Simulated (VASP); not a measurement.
# BiRh: free energy less that at the narrowest width against gaussian width σ, fitted and tested on a withheld row

System: BiRh, 2 Bi and 2 Rh in the cell, space group P6_3/mmc. From the study “How SCF solver and smearing change a VASP run on BiRh”.

Method: convergence of r2SCAN results with the smearing; plane waves and PAW (VASP 6.6.1). No setting beats the 1.8 min of ALGO = Normal by a fifth or more; the slowest converged run is IMIX = 1, AMIX = 0.2, at 3.9 min. On a shared host such times are rough. Forces vanish by symmetry in this cell, so the series can't test them.

One cell and one 6×6×4 mesh.

Computed values, one withheld:

```csv
Gaussian width σ (eV),free energy less that at the narrowest width (meV/atom)
0.01,0.00
0.05,-0.23
0.1,-1.00
0.2,?
0.5,-34.29
```

Fit the rows given and predict the free energy less that at the narrowest width at gaussian width σ = 0.2 eV.

**Law.** In a metal whose density of states N is smooth at the Fermi level, smearing lowers the free energy by N σ²/4; the slope and curvature of N add a term in σ⁴, so the fit is a parabola in s = σ². In symbols, F = c0 + c1 s + c2 s², with free energy less that at the narrowest width in meV/atom.

**Fit.** Least squares on 4 rows gives c0 = 0.014463, c1 = -99.8003 and c2 = -149.67.

```csv
Gaussian width σ (eV),s,computed,fit,computed − fit
0.01,1.000e-4,0.00,0.004,-0.004
0.05,0.0025,-0.23,-0.236,0.006
0.1,0.01,-1.00,-0.999,-0.001
0.5,0.25,-34.29,-34.290,0.000
```

The linear term gives N = 0.4 states per eV and atom, an average over the width; on a finite mesh the narrowest widths see single levels, not a smooth N.

**Prediction.** At gaussian width σ = 0.2 eV, s = 0.04, so the law predicts -4.217 meV/atom. The computed value is -4.92 meV/atom, 0.703 below the prediction. The row lies between fitted rows, so this is an interpolation.

So the prediction fails: the law follows the fitted rows but not this one.

Wall times in the study that this comes from, which may hold more runs than are used here (VASP, SCF, r2SCAN, BiRh, 4 atoms, k-mesh 6×6×4, cutoff 400 eV): 19 runs, 96 s to 3.9 min each, on 4 MPI ranks of AMD EPYC 7R43 (Zen 3), shared host.

[Lines on the potential files, build, host, timing and source positions are cut from VASP's logs without a mark.]

[Logs are printed without paths, hosts, clocks, repeated set-up lines and the standing remarks that a program may print on its own settings, such as how far it seeks lower states.]

[Hosts, paths, dates, database ids (printed as entryN), source tags and the programs' standing remarks are cut or masked in the printed files.]

[A measured line is paired with the nearest computed mode of its activity, which favours agreement.]

[In band tables of VASP the shares of atoms and orbitals are scaled to a sum of 1 inside the atoms' spheres.]
